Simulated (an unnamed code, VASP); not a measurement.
# SnO (Romarchite): VASP beside the unnamed code

Wanted: the spread between two codes on one cell, functional and k mesh. The two relaxations start from unlike cells of this crystal (the structure described is the unnamed code's start), so only their ends are compared.

Main program and level: unnamed code; plane waves, with VASP 6.6.1 beside it; RPBE.

### 1. The structure

Symmetry: P4/nmm, No. 129, tetragonal system. The conventional cell has a = 3.799 Å, b = 3.799 Å, c = 4.841 Å, α = 90.00°, β = 90.00°, γ = 90.00°. Nearest to Sn lie 4 O at 2.22 Å. Nearest to O lie 4 Sn at 2.22 Å. Farther neighbours and most contacts between anions are not listed.

As a file:

```
Sn O
1.0
     3.79860    0.00000    0.00000
     0.00000    3.79860    0.00000
     0.00000    0.00000    4.84080
Sn O
2 2
Direct
  0.50000 0.00000 0.23690
  0.00000 0.50000 0.76310
  0.00000 0.00000 0.00000
  0.50000 0.50000 0.00000
```

### 2. VASP: relaxation of cell and atoms, RPBE

The relaxed volume is the usual yardstick between codes: in a stiff, nearly cubic crystal its relative difference is about their pressure difference at one cell divided by the bulk modulus.

Lines of VASP's logs that name or quote its potential files are left out.

Contents of INCAR:

```
SYSTEM = SnO
PREC = Accurate
ENCUT = 600
EDIFF = 1E-07
NELM = 120
ISMEAR = -1
SIGMA = 0.05
LREAL = .FALSE.
ALGO = Normal
GGA = RP
NBANDS = 26
LORBIT = 11
LWAVE = .FALSE.
LCHARG = .FALSE.
ISIF = 3
IBRION = 2
NSW = 80
EDIFFG = -0.005
LASPH = .TRUE.
GGA_COMPAT = .FALSE.
NELMIN = 4
EFERMI = MIDGAP
KPAR = 2
```

Contents of POSCAR:

```
SnO
1.0
    3.9132427920      0.0000000000      0.0000000000
    0.0000000000      3.9132427920      0.0000000000
    0.0000000000      0.0000000000      5.4847313038
Sn O
2 2
Direct
    0.5000000000      0.0000000000      0.2129248851
    0.0000000000      0.5000000000      0.7870751149
    0.0000000000      0.0000000000      0.0000000000
    0.5000000000      0.5000000000      0.0000000000
```

Contents of KPOINTS:

```
Automatic mesh
0
Gamma
7 7 6
0 0 0
```

Potentials, in the order of the species: Sn_d and O (PBE family, release 64).

Started as:

```console
> mpirun -np 2 vasp_std
```

Numbers of over 12 decimals in the logs are rounded to 6 here.

Output:

```text
[banner, memory and clock lines left out]
running    2 mpi-ranks, on    1 nodes
 distrk:  each k-point on    1 cores,    2 groups
 distr:  one band on    1 cores,    1 groups

 POSCAR found type information on POSCAR SnO
 POSCAR found :  2 types and       4 ions
|                                                                             |
|               ----> ADVICE to this user running VASP <----                  |
|                                                                             |
|     You enforced a specific xc type in the INCAR file but a different       |
|     [... a line on the potential file left out ...]
|     I HOPE YOU KNOW WHAT YOU ARE DOING!                                     |
|                                                                             |

 LDA part: xc-table for (Slater+PW92), standard interpolation
 POSCAR, INCAR and KPOINTS ok, starting setup
 FFT: planning ... GRIDC
 FFT: planning ... GRID_SOFT
 FFT: planning ... GRID
 WAVECAR not read
 entering main loop
       N       E                     dE             d eps       ncg     rms          rms(c)
DAV:   1     0.428764981483E+03    0.42876E+03   -0.21940E+04  2082   0.241E+03
DAV:   2     0.452146423661E+02   -0.38355E+03   -0.37314E+03  2176   0.560E+02
DAV:   3    -0.216784645905E+02   -0.66893E+02   -0.65558E+02  2430   0.196E+02
DAV:   4    -0.251679204151E+02   -0.34895E+01   -0.34697E+01  2406   0.478E+01
DAV:   5    -0.252477287524E+02   -0.79808E-01   -0.79758E-01  2362   0.790E+00    0.119E+01
DAV:   6    -0.212888111093E+02    0.39589E+01   -0.21237E+01  3358   0.497E+01    0.518E+00
DAV:   7    -0.212836407602E+02    0.51703E-02   -0.25319E+00  2414   0.953E+00    0.265E+00
DAV:   8    -0.212888079858E+02   -0.51672E-02   -0.40173E-01  2764   0.448E+00    0.910E-01
DAV:   9    -0.212835866223E+02    0.52214E-02   -0.90021E-02  3164   0.268E+00    0.294E-01
DAV:  10    -0.212873767040E+02   -0.37901E-02   -0.17122E-02  2560   0.108E+00    0.227E-01
DAV:  11    -0.212865989693E+02    0.77773E-03   -0.64648E-03  3104   0.683E-01    0.365E-02
DAV:  12    -0.212867470446E+02   -0.14808E-03   -0.81473E-04  2210   0.169E-01    0.583E-02
DAV:  13    -0.212867456917E+02    0.13529E-05   -0.21702E-04  2818   0.129E-01    0.750E-03
DAV:  14    -0.212867488667E+02   -0.31750E-05   -0.22149E-05  2382   0.319E-02    0.696E-03
DAV:  15    -0.212867491946E+02   -0.32786E-06   -0.11670E-06  2716   0.954E-03    0.241E-03
DAV:  16    -0.212867495506E+02   -0.35596E-06   -0.15665E-07  1800   0.261E-03    0.840E-04
DAV:  17    -0.212867496538E+02   -0.10327E-06   -0.14825E-07  1610   0.327E-03    0.277E-04
DAV:  18    -0.212867496145E+02    0.39318E-07   -0.23685E-08  1112   0.193E-03
   1 F= -.21286750E+02 E0= -.21286750E+02  d E =-.212867E+02
[...]
2 F= -.21286765E+02 E0= -.21286765E+02  d E =-.158544E-04
[...]
3 F= -.21286765E+02 E0= -.21286765E+02  d E =-.158852E-04
 curvature:  -0.48 expect dE=-0.631E-05 dE for cont linesearch -0.166E-07
 trial: gam= 0.37900 g(F)=  0.118E-04 g(S)=  0.126E-05 ort = 0.104E-05 (trialstep = 0.994E+00)
 search vector abs. value=  0.184E-04
 bond charge predicted
       N       E                     dE             d eps       ncg     rms          rms(c)
DAV:   1    -0.212867879839E+02   -0.22415E-04   -0.38739E-03  2574   0.445E-01    0.321E-02
DAV:   2    -0.212867780513E+02    0.99327E-05   -0.13571E-04  2768   0.110E-01    0.151E-02
DAV:   3    -0.212867716893E+02    0.63620E-05   -0.16478E-05  2562   0.639E-02    0.571E-03
DAV:   4    -0.212867717962E+02   -0.10691E-06   -0.41306E-06  3050   0.186E-02    0.194E-03
DAV:   5    -0.212867722373E+02   -0.44112E-06   -0.36149E-07  2018   0.746E-03    0.749E-04
DAV:   6    -0.212867723224E+02   -0.85110E-07   -0.19498E-08  1042   0.167E-03
   4 F= -.21286772E+02 E0= -.21286772E+02  d E =-.682273E-05
 trial-energy change:   -0.000007  1 .order   -0.000008   -0.000013   -0.000002
 step:   1.2015(harm=  1.2015)  dis= 0.00069  next Energy=   -21.286774 (dE=-0.809E-05)
 reached required accuracy - stopping structural energy minimisation
```

OUTCAR, selected parts (step 2):

```text
ion  position               nearest neighbor table
   1  0.500  0.000  0.213-   3 2.28   4 2.28   4 2.28   3 2.28   2 3.62   2 3.62   2 3.62   2 3.62

  LATTYP: Found a simple tetragonal cell.
 ALAT       =     3.9132427920
 C/A-ratio  =     1.4015821648

 Subroutine GETGRP returns: Found 16 space group operations
 (whereof  8 operations were pure point group operations)

The static configuration has the point symmetry D_2d.
 The point group associated with its full space group is D_4h.

 Found     40 irreducible k-points:

   k-points           NKPTS =     40   k-points in BZ     NKDIM =     40   number of bands    NBANDS=     26

   dimension x,y,z NGX =    32 NGY =   32 NGZ =   48
   dimension x,y,z NGXF=    64 NGYF=   64 NGZF=   96

   ENCUT  =  600.0 eV  44.10 Ry    6.64 a.u.   7.82  7.82 10.95*2*pi/ulx,y,z

   NELECT =      40.0000    total number of electrons

 k-points in reciprocal lattice and weights: Automatic mesh
   0.00000000  0.00000000  0.00000000       0.003
   0.14285714  0.00000000  0.00000000       0.014
   0.28571429  0.00000000  0.00000000       0.014
   0.42857143  0.00000000  0.00000000       0.014
   0.14285714  0.14285714  0.00000000       0.014
   0.28571429  0.14285714  0.00000000       0.027
   0.42857143  0.14285714  0.00000000       0.027
   0.28571429  0.28571429  0.00000000       0.014
   0.42857143  0.28571429  0.00000000       0.027
[...]
0.42857143  0.28571429  0.50000000       0.027
   0.42857143  0.42857143  0.50000000       0.014

 average (electrostatic) potential at core
       1-101.8115       2-101.8115       3 -70.4422       4 -70.4422

 E-fermi :   5.7713

 k-point     1 :       0.0000    0.0000    0.0000
  band No.  band energies     occupation
    ...
     16      -0.2864      2.00000
     17       2.2582      2.00000
     18       2.5245      2.00000
     19       2.5245      2.00000
     20       5.1078      2.00000
     21       6.9040      0.00000
     22       8.8154      0.00000
     23      10.4115      0.00000
     24      10.4115      0.00000
     25      10.4965      0.00000
    ...

 k-point     2 :       0.1429    0.0000    0.0000
  band No.  band energies     occupation
    ...
     16      -0.1661      2.00000
     17       2.0009      2.00000
     18       2.3600      2.00000
     19       2.4133      2.00000
     20       5.0736      2.00000
     21       7.4608      0.00000
     22       8.9681      0.00000
     23       9.5892      0.00000
     24       9.8716      0.00000
     25      10.5385      0.00000
    ...

 k-point     3 :       0.2857    0.0000    0.0000
  band No.  band energies     occupation
    ...
     16       0.1792      2.00000
     17       1.6519      2.00000
     18       1.9173      2.00000
     19       2.2874      2.00000
     20       4.6630      2.00000
     21       8.2253      0.00000
     22       8.3998      0.00000
     23       9.3001      0.00000
     24      10.0802      0.00000
     25      10.8526      0.00000
    ...

  Total        0.0007792      0.0007792     -0.0069046      0.0000000     -0.0000000      0.0000000
  in kB        0.0148815      0.0148815     -0.1318589      0.0000000     -0.0000000      0.0000000
  external PRESSURE =      -0.0340320 kB  Pullay stress =       0.0000000 kB

  energy-cutoff  :      600.00
  volume of cell :       83.90
      direct lattice vectors                 reciprocal lattice vectors
     3.911007553  0.000000000  0.000000000     0.255688588  0.000000000  0.000000000
     0.000000000  3.911007553  0.000000000     0.000000000  0.255688588  0.000000000
     0.000000000 -0.000000000  5.484802959     0.000000000  0.000000000  0.182321955

 POSITION                                       TOTAL-FORCE (eV/Angst)
 -----------------------------------------------------------------------------------
      1.95550     -0.00000      1.16854         0.000000     -0.000000      0.002771
      0.00000      1.95550      4.31627        -0.000000      0.000000     -0.002771
      3.91101      0.00000      0.00000        -0.000000      0.000000      0.000000
      1.95550      1.95550      0.00000         0.000000     -0.000000      0.000000
 -----------------------------------------------------------------------------------
    total drift:                                0.000000     -0.000000      0.000000

  FREE ENERGIE OF THE ION-ELECTRON SYSTEM (eV)
  ---------------------------------------------------
  free  energy   TOTEN  =       -21.2867723224 eV

  energy  without entropy=      -21.2867722572  energy(sigma->0) =      -21.28677229

 reached required accuracy - stopping structural energy minimisation

 total charge
# of ion       s       p       d       tot
------------------------------------------
    1        1.286   0.725  10.044  12.055
    2        1.286   0.725  10.044  12.055
    3        1.577   3.416   0.000   4.992
    4        1.577   3.416   0.000   4.992
--------------------------------------------------
tot          5.725   8.282  20.088  34.095

[... 3 further parts left out ...]
```

CONTCAR:

```
SnO
   1.00000000000000
     3.9110075526307799    0.0000000000000000    0.0000000000000000
     0.0000000000000000    3.9110075526307799    0.0000000000000000
     0.0000000000000000   -0.0000000000000000    5.4848029586034244
  Sn              O
     2     2
Direct
     0.5000000000000000    0.0000000000000000    0.2130496350996264
     0.0000000000000000    0.5000000000000000    0.7869503649003737
     1.0000000000000000    0.0000000000000000    0.0000000000000000
     0.5000000000000000    0.5000000000000000    0.0000000000000000
```

The run keeps the 16 symmetry operations of its start, so it cannot find a distortion of lower symmetry.

### 3. The unnamed code: relaxation of cell and atoms, RPBE

The unnamed code runs on its default PAW (the set named soft_2) files.

Its own start cell and the same functional, mesh and smearing now go to the unnamed code, which takes its cutoff from its data sets.

Contents of input.yaml:

```yaml
crystal:
  lattice:
    - [3.7986, 0.0, 0.0]
    - [0.0, 3.7986, 0.0]
    - [0.0, 0.0, 4.8408]
  atoms:
    - { symbol: Sn, position: [0.5, 0.0, 0.2369] }
    - { symbol: Sn, position: [0.0, 0.5, 0.7631] }
    - { symbol: O, position: [0.0, 0.0, 0.0] }
    - { symbol: O, position: [0.5, 0.5, 0.0] }
kpoints:
  mp_grid: { grid: [7, 7, 6] }
scf:
  occupations: { method: fermi_dirac, width: 0.05 }
hamiltonian:
  xc: rpbe
  pseudopotentials: { kind: paw }
relax:
  f_tol: 0.01
  max_steps: 60
  cell: { stress_tol: 0.02 }
output:
  forces: true
  stress: true
```

Started as:

```console
> dft run input.yaml --threads 4 --pin off --max-ram 8192MiB --backend cpu --events-out ev --progress --plain --runs-dir out
```

Output:

```text
Engine: dft, aarch64-unknown-linux-gnu
Pseudopotentials: kind: paw
Pseudopotential: Sn, paw, valence charge 14, recommended cutoff 420 eV (normal), Sn.paw
Pseudopotential: O, paw, valence charge 6, recommended cutoff 420 eV (normal), O.paw
Functional definition: RPBE
  parameter kappa = 0.804
  parameter beta = 0.066725
  exchange = rpbe_x(kappa = kappa, mu = beta*pi^2/3)
  correlation = pbe_c(beta = beta)
Crystal: 4 atoms, lattice volume = 69.850 Å³
Basis set: ecut = 420 eV, 1361 PW (Γ), exchange–correlation on 54×54×72 points (8 copies of the dense FFT grid, shifted against one another)
Bands: 24, of which v1, the nominal top of the filled ones, is band 20 counted from 1 (19 counted from 0)
Symmetry: 16 space group operations
Space group: P4/nmm (ITA 129), of the structure as read, at distance tolerance 4.1e-5 Å
k-points: 40 of 294
Non-local potential: Sn, projectors of the file, l = 0: 2, l = 1: 2, l = 2: 2, l = 3: 2
Non-local potential: O, projectors of the file, l = 0: 2, l = 1: 2, l = 2: 1
PAW form: soft (Blöchl's): semilocal exchange-correlation on the pseudo side does not see the compensation charge
PAW frozen core: Sn, regenerated for the run's functional, and the local potential with it (the file was generated under x = pbe(κ = 0.804, μ = 0.219515), c = pbe(β = 0.066725))
PAW frozen core: O, regenerated for the run's functional, and the local potential with it (the file was generated under x = pbe(κ = 0.804, μ = 0.219515), c = pbe(β = 0.066725))
PAW one-centre angular grid: Sn, 590 points (default); XC on 64 Gauss nodes
PAW one-centre angular grid: O, 110 points (default); XC on 64 Gauss nodes
Initial density: superposition of atomic densities (neutral atoms: chi_scale 0, normalization atom), corrected by the library's trained network
Initial wavefunctions: pseudopotential atomic-orbital guess
Functional: x = rpbe, c = pbe(β = 0.066725)
SCF iter   1: F=—  HF=-13203.869271 eV  |F-HF|=—  |Δ(HF+E_count)|=         —  Δρ=3.75e-3  dr2=8.40e-3  ethr=1.77e-3  ⟨swp⟩=6.1  Hψ=4448  notcnv=0
preconditioner: auto → Resta (q_TF=auto, 2.486 Å⁻¹)  ε∞=3.4  [insulator: Δε(μ)=0.294 eV  Ē_g=18.287 eV  σ=0.050 eV  W_gap=0.90  n_scr=18 (ndim 8)  ℏωp=28.1 eV  f_vac=0.019  D(μ)=0.04/eV (n_scr^D=0)  ε∞_Penn≈3.4]
SCF iter   2: F=—  HF=-13203.867707 eV  |F-HF|=—  |Δ(HF+E_count)|=   1.56e-3  Δρ=1.97e-3  dr2=1.10e-3  ethr=2.10e-5  ⟨swp⟩=2.1  Hψ=1990  notcnv=0
SCF iter   3: F=—  HF=-13203.868099 eV  |F-HF|=—  |Δ(HF+E_count)|=   3.93e-4  Δρ=8.17e-4  dr2=3.80e-4  ethr=2.75e-6  ⟨swp⟩=2.1  Hψ=1245  notcnv=0
SCF iter   4: F=—  HF=-13203.868282 eV  |F-HF|=—  |Δ(HF+E_count)|=   1.82e-4  Δρ=2.23e-4  dr2=2.78e-5  ethr=9.49e-7  ⟨swp⟩=2.0  Hψ=1280  notcnv=0
SCF iter   5: F=—  HF=-13203.868294 eV  |F-HF|=—  |Δ(HF+E_count)|=   1.21e-5  Δρ=6.49e-5  dr2=2.34e-6  ethr=6.96e-8  ⟨swp⟩=2.7  Hψ=1637  notcnv=0
SCF iter   6: F=-13203.868298 eV  HF=-13203.868298 eV  |F-HF|=3.94e-8  |Δ(HF+E_count)|=   4.74e-6  Δρ=1.18e-5  dr2=9.31e-8  ethr=2.50e-10  ⟨swp⟩=4.1  Hψ=4321  notcnv=0
SCF 1 converged in 6 iterations: F = -13203.868298 eV  dr2 = 9.31e-8
  greatest PAW one-centre occupation: 0.993 electrons in one spin orbital (limit 2), on the Sn atom at site 1 (counted from 0), in its partial waves of l = 2
relax step   1: F+E_penalty+E_count = -13203.86829845 eV  Δ(F+E_penalty+E_count) = +0.000e0 eV  max|allowed force component| = 6.838e-1 eV/Å  Δτ_max = 0.0000 Å  P = +7.474 GPa  Ω = 69.850 Å³  (6 SCF iters, dr2 threshold 1.00e-7 eV, accepted)
[...]
relax step  22: F+E_penalty+E_count = -13204.04271301 eV  Δ(F+E_penalty+E_count) = -1.453e-3 eV  max|allowed force component| = 5.487e-4 eV/Å  Δτ_max = 0.0000 Å  P = +0.004 GPa  Ω = 86.593 Å³  stress off target by 2.92e-2 GPa  SCF on the basis re-selected at this cell (its energy is not comparable with the rows above)  (6 SCF iters)
[...]
relax step  23: F+E_penalty+E_count = -13204.04193031 eV  Δ(F+E_penalty+E_count) = +7.827e-4 eV  max|allowed force component| = 1.842e-4 eV/Å  Δτ_max = 0.0047 Å  P = +0.000 GPa  Ω = 87.010 Å³  energy of the carried Pulay correction = -8.296e-4 eV  (7 SCF iters, dr2 threshold 2.14e-9 eV, accepted)
[...]
relax step  24: F+E_penalty+E_count = -13204.04182321 eV  Δ(F+E_penalty+E_count) = +1.071e-4 eV  max|allowed force component| = 4.497e-5 eV/Å  Δτ_max = 0.0006 Å  P = +0.000 GPa  Ω = 87.063 Å³  energy of the carried Pulay correction = -9.374e-4 eV  (7 SCF iters, accepted)
[...]
relax step  25: F+E_penalty+E_count = -13204.04284673 eV  Δ(F+E_penalty+E_count) = -1.024e-3 eV  max|allowed force component| = 3.752e-4 eV/Å  Δτ_max = 0.0000 Å  P = +0.002 GPa  Ω = 87.063 Å³  stress off target by 1.73e-2 GPa  SCF on the basis re-selected at this cell (its energy is not comparable with the rows above)  (6 SCF iters)
basis re-selected at this cell: Δ(F+E_penalty+E_count) = -1.024e-3 eV, ΔP = +0.002 GPa vs the last step (what re-selecting the basis moved, of the pressure what is left beyond the Pulay correction that the steps carried, after the strain that the cell walked since its last selection, with what the two solves' SCF thresholds leave and, on support functions, any second-order correction that the steps lacked; it is no m [...]
SCF converged after 6 iterations
Free energy (F): -13204.042847 eV
Harris-Foulkes:  -13204.042847 eV  (|F-HF|=3.64e-12)
Internal energy: -13204.042847 eV  (E = F + TS)
E sigma→0 (E₀):  -13204.042847 eV
Fermi energy:    7.754620 eV
--- Per-component energies (eV) ---
  E_band       = -280.712016
  E_kinetic    = 720.118028
  E_local      = -3483.787942  (includes V_loc(G=0)·N_el)
  E_nonlocal   = 28.332214
  E_hartree    = 1805.272297
  E_xc         = -914.133920
  E_vxc        = -378.016732  (∫ρ·V_xc dr)
  E_paw        = -8605.940245  (= ΣΔE_a)
  E_vpaw       = -777.906883  (= ΣTr[D̂ρ^β])
  E_aug_tail   = 0.004710  (compensation charges beyond the density's cutoff)
  E_ewald      = -2753.918742
  E_core_change = 0.010752  (= ΣΔE_core)
  E_smearing   = -0.000000  (= −TS)
  E_closure    = 0.000000  (closes the sum)
  Σ components = -13204.042847   (vs F -13204.042847, Δ=0.00e0)
--- Forces (eV/Å), atoms counted from 1 ---
  atom   1  Sn     0.00000000     0.00000000    -0.00037516
  atom   2  Sn     0.00000000     0.00000000     0.00037516
  atom   3  O      0.00000000     0.00000000     0.00000000
  atom   4  O      0.00000000     0.00000000    -0.00000000
  max |Σ_I F_I| component: 0.00e0 eV/Å
--- Stress (GPa, compression-positive) ---
       -0.005362       0.000000       0.000000
        0.000000      -0.005362       0.000000
        0.000000       0.000000       0.017346
  P = ⅓ Tr σ = 0.0022 GPa (0.022 kbar)
--- Relaxed structure (19 steps of the walk, 18 accepted, 6 SCFs on fresh bases) ---
  F+E_penalty+E_count = -13204.04284673 eV   max|allowed force component| = 3.752e-4 eV/Å   (the final SCF, on the basis selected at the relaxed cell)
  cell:  # Å, volume = 87.0635 Å³
    - [3.912253, 0, 0.0]
    - [0, 3.912253, 0.0]
    - [0.0, 0.0, 5.688294]
  atoms:
    - { symbol: Sn, position: [0.5, 0, 0.204963] }
    - { symbol: Sn, position: [0, 0.5, 0.795037] }
    - { symbol: O, position: [0, 0, 1.0078726194399203e-19] }
    - { symbol: O, position: [0.5, 0.5, 1.0078726194399203e-19] }
```

Elapsed: 25 s, on 4 threads of Arm Neoverse V2, shared host; peak memory 0.41 GiB.

### 4. Comparison

Known differences besides the potentials themselves: the cutoff is 420 eV in the unnamed code and 600 eV in VASP; the unnamed code makes its cores anew for this functional, VASP keeps those of its PBE data sets; the unnamed code adds a Pulay correction to the stress that steers its cell, VASP none. Total energies have different zeros and are not compared.

Both answers:

| quantity | unnamed code | VASP | difference |
| --- | --- | --- | --- |
| volume (Å³) | 87.06 | 83.90 | +3.78 % |
| edge a after relaxation, in the typed setting (Å) | 3.912 | 3.911 | +0.03 % |
| edge c after relaxation, in the typed setting (Å) | 5.688 | 5.485 | +3.71 % |

### 5. Results

* difference in volume (relaxation of cell and atoms, RPBE): 3.8 %

**Reading.** The difference in volume is 3.8 % (relaxation of cell and atoms, RPBE), beyond the 1.2 % picked in this series as the mark of a large difference, as far as the stopping tolerances let one tell. What causes the difference of the relaxation of cell and atoms, RPBE pair stays open here. How closely two codes agree says nothing of how well the functional describes the real material.

[Lines on the potential files, build, host, timing and source positions are cut from VASP's logs without a mark.]

[Logs are printed without paths, hosts, clocks, repeated set-up lines and the standing remarks that a program may print on its own settings, such as how far it seeks lower states.]

[Hosts, paths, dates, database ids (printed as entryN), source tags and the programs' standing remarks are cut or masked in the printed files.]

[VASP runs that did not converge can be left out without a line of their own.]
